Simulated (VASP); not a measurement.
# Sr2NiMoO6 (Fm-3m) in VASP: single point with PBEsol

Aim: the single point of Sr2NiMoO6 with PBEsol.

Everything below comes from runs of VASP 6.6.1. Logs are shortened: lines on timing, memory, paths and dates and some standing lists are left out, and cuts for length are marked.

## Step 1: The structure

Symmetry: Fm-3m, No. 225, cubic system. Conventional cell: a = 7.777 Å, b = 7.777 Å, c = 7.777 Å, α = 90.00°, β = 90.00°, γ = 90.00°. Around O (site symmetry 4mm) lie 1 Ni at 1.94 Å and 1 Mo at 1.94 Å. Ni (site symmetry m-3m) is surrounded by 6 O at 1.94 Å. Sr (site symmetry -43m) has 12 O at 2.75 Å as nearest neighbours. Mo (site symmetry m-3m) has 6 O at 1.94 Å as nearest neighbours.

## Step 2: Single point, PBEsol

INCAR reads:

```
SYSTEM = Sr2NiMoO6
ALGO = Fast ; EDIFF = 1E-6
ENCUT = 520 ; GGA = PS
ISIF = 2 ; ISMEAR = -1
LASPH = .True. ; LCHARG = .True.
LELF = .True. ; LREAL = .False.
LVHAR = .True. ; LWAVE = .False.
NBANDS = 51 ; NELM = 100
PREC = Accurate ; SIGMA = 0.0881
```

KPOINTS reads:

```
k-points
0
Gamma
  8 8 8
  0 0 0
```

POSCAR reads:

```
Sr2NiMoO6
1.0
    0.0000000000      3.8884606900      3.8884606900
    3.8884606900      0.0000000000      3.8884606900
    3.8884606900      3.8884606900      0.0000000000
O Ni Sr Mo
6 1 2 1
Direct
    0.7500000000      0.2500000000      0.2500000000
    0.2500000000      0.7500000000      0.2500000000
    0.2500000000      0.7500000000      0.7500000000
    0.7500000000      0.2500000000      0.7500000000
    0.2500000000      0.2500000000      0.7500000000
    0.7500000000      0.7500000000      0.2500000000
    0.5000000000      0.5000000000      0.5000000000
    0.2500000000      0.2500000000      0.2500000000
    0.7500000000      0.7500000000      0.7500000000
    0.0000000000      0.0000000000      0.0000000000
```

Potentials or basis: VASP PAW PBE potentials, release 64 (O, Ni, Sr_sv, Mo_sv).

Run with:

```bash
$ cat potpaw_PBE.64/O/POTCAR potpaw_PBE.64/Ni/POTCAR potpaw_PBE.64/Sr_sv/POTCAR potpaw_PBE.64/Mo_sv/POTCAR > POTCAR
$ mpirun -np 1 vasp_std > vasp.out
```

OUTCAR:

```text
SYSTEM = Sr2NiMoO6
   EDIFF = 1E-6
   ENCUT = 520
   GGA = PS
   ISIF = 2
   ISMEAR = -1
   LASPH = .True.
   LREAL = .False.
   NELM = 100
   PREC = Accurate

 ion  position               nearest neighbor table
   1  0.750  0.250  0.250-   7 1.94  10 1.94   8 2.75   9 2.75   9 2.75   8 2.75
   2  0.250  0.750  0.250-   7 1.94  10 1.94   8 2.75   9 2.75   8 2.75   9 2.75
   3  0.250  0.750  0.750-   7 1.94  10 1.94   9 2.75   8 2.75   8 2.75   9 2.75
   4  0.750  0.250  0.750-   7 1.94  10 1.94   9 2.75   8 2.75   9 2.75   8 2.75
   5  0.250  0.250  0.750-   7 1.94  10 1.94   8 2.75   8 2.75   9 2.75   9 2.75
   6  0.750  0.750  0.250-   7 1.94  10 1.94   9 2.75   9 2.75   8 2.75   8 2.75
   7  0.500  0.500  0.500-   1 1.94   2 1.94   3 1.94   4 1.94   5 1.94   6 1.94   8 3.37   8 3.37
                             8 3.37   9 3.37   9 3.37   9 3.37   9 3.37   8 3.37
   8  0.250  0.250  0.250-   1 2.75   2 2.75   5 2.75   3 2.75   4 2.75   5 2.75   2 2.75   3 2.75
                             6 2.75   1 2.75   4 2.75   6 2.75  10 3.37   7 3.37   7 3.37  10 3.37
   9  0.750  0.750  0.750-   3 2.75   4 2.75   6 2.75   1 2.75   2 2.75   6 2.75   1 2.75   4 2.75
                             5 2.75   2 2.75   3 2.75   5 2.75   7 3.37  10 3.37  10 3.37   7 3.37
  10  0.000  0.000  0.000-   1 1.94   2 1.94   3 1.94   4 1.94   5 1.94   6 1.94   9 3.37   9 3.37
                             9 3.37   8 3.37   8 3.37   8 3.37   9 3.37   8 3.37

  LATTYP: Found a face centered cubic cell.
 ALAT       =     7.7769213800

  Lattice vectors:

 A1 = (   0.0000000000,   3.8884606900,   3.8884606900)
 A2 = (   3.8884606900,   0.0000000000,   3.8884606900)
 A3 = (   3.8884606900,   3.8884606900,   0.0000000000)

Analysis of symmetry for initial positions (statically):
=====================================================================
 Subroutine PRICEL returns:
 Original cell was already a primitive cell.

 Routine SETGRP: Setting up the symmetry group for a
 face centered cubic supercell.

 Subroutine GETGRP returns: Found 48 space group operations
 (whereof 48 operations were pure point group operations)
 out of a pool of 48 trial point group operations.

The static configuration has the point symmetry O_h .

Analysis of symmetry for dynamics (positions and initial velocities):
=====================================================================
 Subroutine PRICEL returns:
 Original cell was already a primitive cell.

 Routine SETGRP: Setting up the symmetry group for a
 face centered cubic supercell.

 Subroutine GETGRP returns: Found 48 space group operations
 (whereof 48 operations were pure point group operations)
 out of a pool of 48 trial point group operations.

The dynamic configuration has the point symmetry O_h .

[... 130 lines left out ...]
   EFERMI_NEDOS =   21; number of points for ismear=-14 and -15
   IALGO  =     68    algorithm
   IMIX   =      4    mixing-type and parameters
     AMIX     =   0.40;   BMIX     =  1.00
     AMIX_MAG =   1.60;   BMIX_MAG =  1.00
  volume/ion in A,a.u.               =      11.76        79.35
  Fermi-wavevector in a.u.,A,eV,Ry     =   1.439850  2.720921 28.207146  2.073167
  Thomas-Fermi vector in A             =   2.558659
   LORBIT       =      0    0 simple, 1 ext, 2 COOP (PROOUT), +10 PAW based schemes
   GGA     = PS    functional components
   LHFCALC =     F    Hartree Fock is set to
   AEXX    =    0.0000 exact exchange contribution
   IVDW    =     0    specifies the selected vdW correction
   LEPSILON=     F    determine dielectric tensor
   LRPA    =     F    only Hartree local field effects (RPA)
 non-spin polarized calculation
 RMM-DIIS sequential band-by-band and
  energy-cutoff  :      520.00
  volume of cell :      117.59
 maximum number of plane-waves:      3218
 NGX is ok and might be reduce to    42
   NGX = 21   NGY = 21   NGZ = 21

 number of electron      80.0000010 magnetization

 Free energy of the ion-electron system (eV)
  ---------------------------------------------------
  ext. energy  EPLUGINS =         0.00000000
  ---------------------------------------------------
  free energy    TOTEN  =       -75.15487476 eV

  energy without entropy =      -75.05748484  energy(sigma->0) =      -75.10617980

 E-fermi :   6.2211     XC(G=0): -11.7077

 val. band max:        6.2057067448   @ k =  -0.2500   0.5000   0.2500
 cond. band min:       6.2526235467   @ k =  -0.3750   0.3750   0.1250
 fundamental gap:      0.0469168019
 Fermi energy:         6.2210933837

 k-point     1 :       0.0000    0.0000    0.0000
  band No.  band energies     occupation
      1     -57.2818      2.00000
      2     -31.4666      2.00000
      3     -31.4666      2.00000
      4     -31.4666      2.00000
      5     -28.4504      2.00000
      6     -28.3827      2.00000
[... 1285 lines left out ...]
     50      12.2870      0.00000
     51      12.4872      0.00000

 [... further k-points ...]

------------------------ aborting loop because EDIFF is reached ----------------------------------------

  FORCE on cell =-STRESS in cart. coord.  units (eV):
  Direction    XX          YY          ZZ          XY          YZ          ZX
  --------------------------------------------------------------------------------------
  -------------------------------------------------------------------------------------
  Total       -0.8839569     -0.8839569     -0.8839569      0.0000000     -0.0000000      0.0000000
  in kB      -12.0442159    -12.0442159    -12.0442159      0.0000000     -0.0000000      0.0000000
  external PRESSURE =     -12.0442159 kB  Pullay stress =       0.0000000 kB

 VOLUME and BASIS-vectors are now :
 -----------------------------------------------------------------------------
  energy-cutoff  :      520.00
  volume of cell :      117.59
      direct lattice vectors                 reciprocal lattice vectors
     0.000000000  3.888460690  3.888460690    -0.128585587  0.128585587  0.128585587
     3.888460690  0.000000000  3.888460690     0.128585587 -0.128585587  0.128585587
     3.888460690  3.888460690  0.000000000     0.128585587  0.128585587 -0.128585587

 POSITION                                       TOTAL-FORCE (eV/Angst)
 -----------------------------------------------------------------------------------
      1.94423      3.88846      3.88846        -1.080403      0.000000     -0.000000
      3.88846      1.94423      3.88846        -0.000000     -1.080403     -0.000000
      5.83269      3.88846      3.88846         1.080403      0.000000     -0.000000
      3.88846      5.83269      3.88846        -0.000000      1.080403     -0.000000
      3.88846      3.88846      1.94423        -0.000000      0.000000     -1.080403
      3.88846      3.88846      5.83269        -0.000000      0.000000      1.080403
      3.88846      3.88846      3.88846        -0.000000      0.000000     -0.000000
      1.94423      1.94423      1.94423        -0.000000      0.000000     -0.000000
      5.83269      5.83269      5.83269         0.000000      0.000000      0.000000
      0.00000      0.00000      0.00000        -0.000000      0.000000     -0.000000
 -----------------------------------------------------------------------------------
    total drift:                               -0.000000      0.000000      0.000000

  FREE ENERGIE OF THE ION-ELECTRON SYSTEM (eV)
  ---------------------------------------------------
  free  energy   TOTEN  =       -75.1548747602 eV

  energy  without entropy=      -75.0574848361  energy(sigma->0) =      -75.10617980
```

OSZICAR:

```text
N       E                     dE             d eps       ncg     rms          rms(c)
DAV:   1     0.819097136662E+03    0.81910E+03   -0.40284E+04  2958   0.166E+03
DAV:   2    -0.206688785271E+01   -0.82116E+03   -0.76372E+03  3243   0.451E+02
DAV:   3    -0.869152112052E+02   -0.84848E+02   -0.82376E+02  3638   0.151E+02
[... 21 lines left out ...]
RMM:  25    -0.751548678156E+02   -0.49056E-05   -0.48948E-05  3728   0.165E-02    0.141E-02
RMM:  26    -0.751548706163E+02   -0.28007E-05   -0.29766E-05  3668   0.148E-02    0.442E-03
RMM:  27    -0.751548725920E+02   -0.19757E-05   -0.19988E-05  3423   0.117E-02    0.254E-03
RMM:  28    -0.751548739032E+02   -0.13112E-05   -0.12584E-05  3027   0.929E-03    0.245E-03
RMM:  29    -0.751548747602E+02   -0.85705E-06   -0.88654E-06  2811   0.790E-03
   1 F= -.75154875E+02 E0= -.75106180E+02  d E =-.973899E-01
```

Wall time 10 min (1 thread of AMD EPYC 7R13 (Zen 3), shared host); peak memory 0.33 GiB.

What came out:

- Free energy: -75.1549 eV
- Pressure: -1.2 GPa
- Band gap on the k mesh: none (metal or under the smearing width)

Caveat: the PAW data sets were made with another functional, which shifts forces and pressure a little; the run has no spin polarisation; semilocal functionals often make such compounds metallic where correlation or magnetic order opens a gap, which also shifts bond lengths.
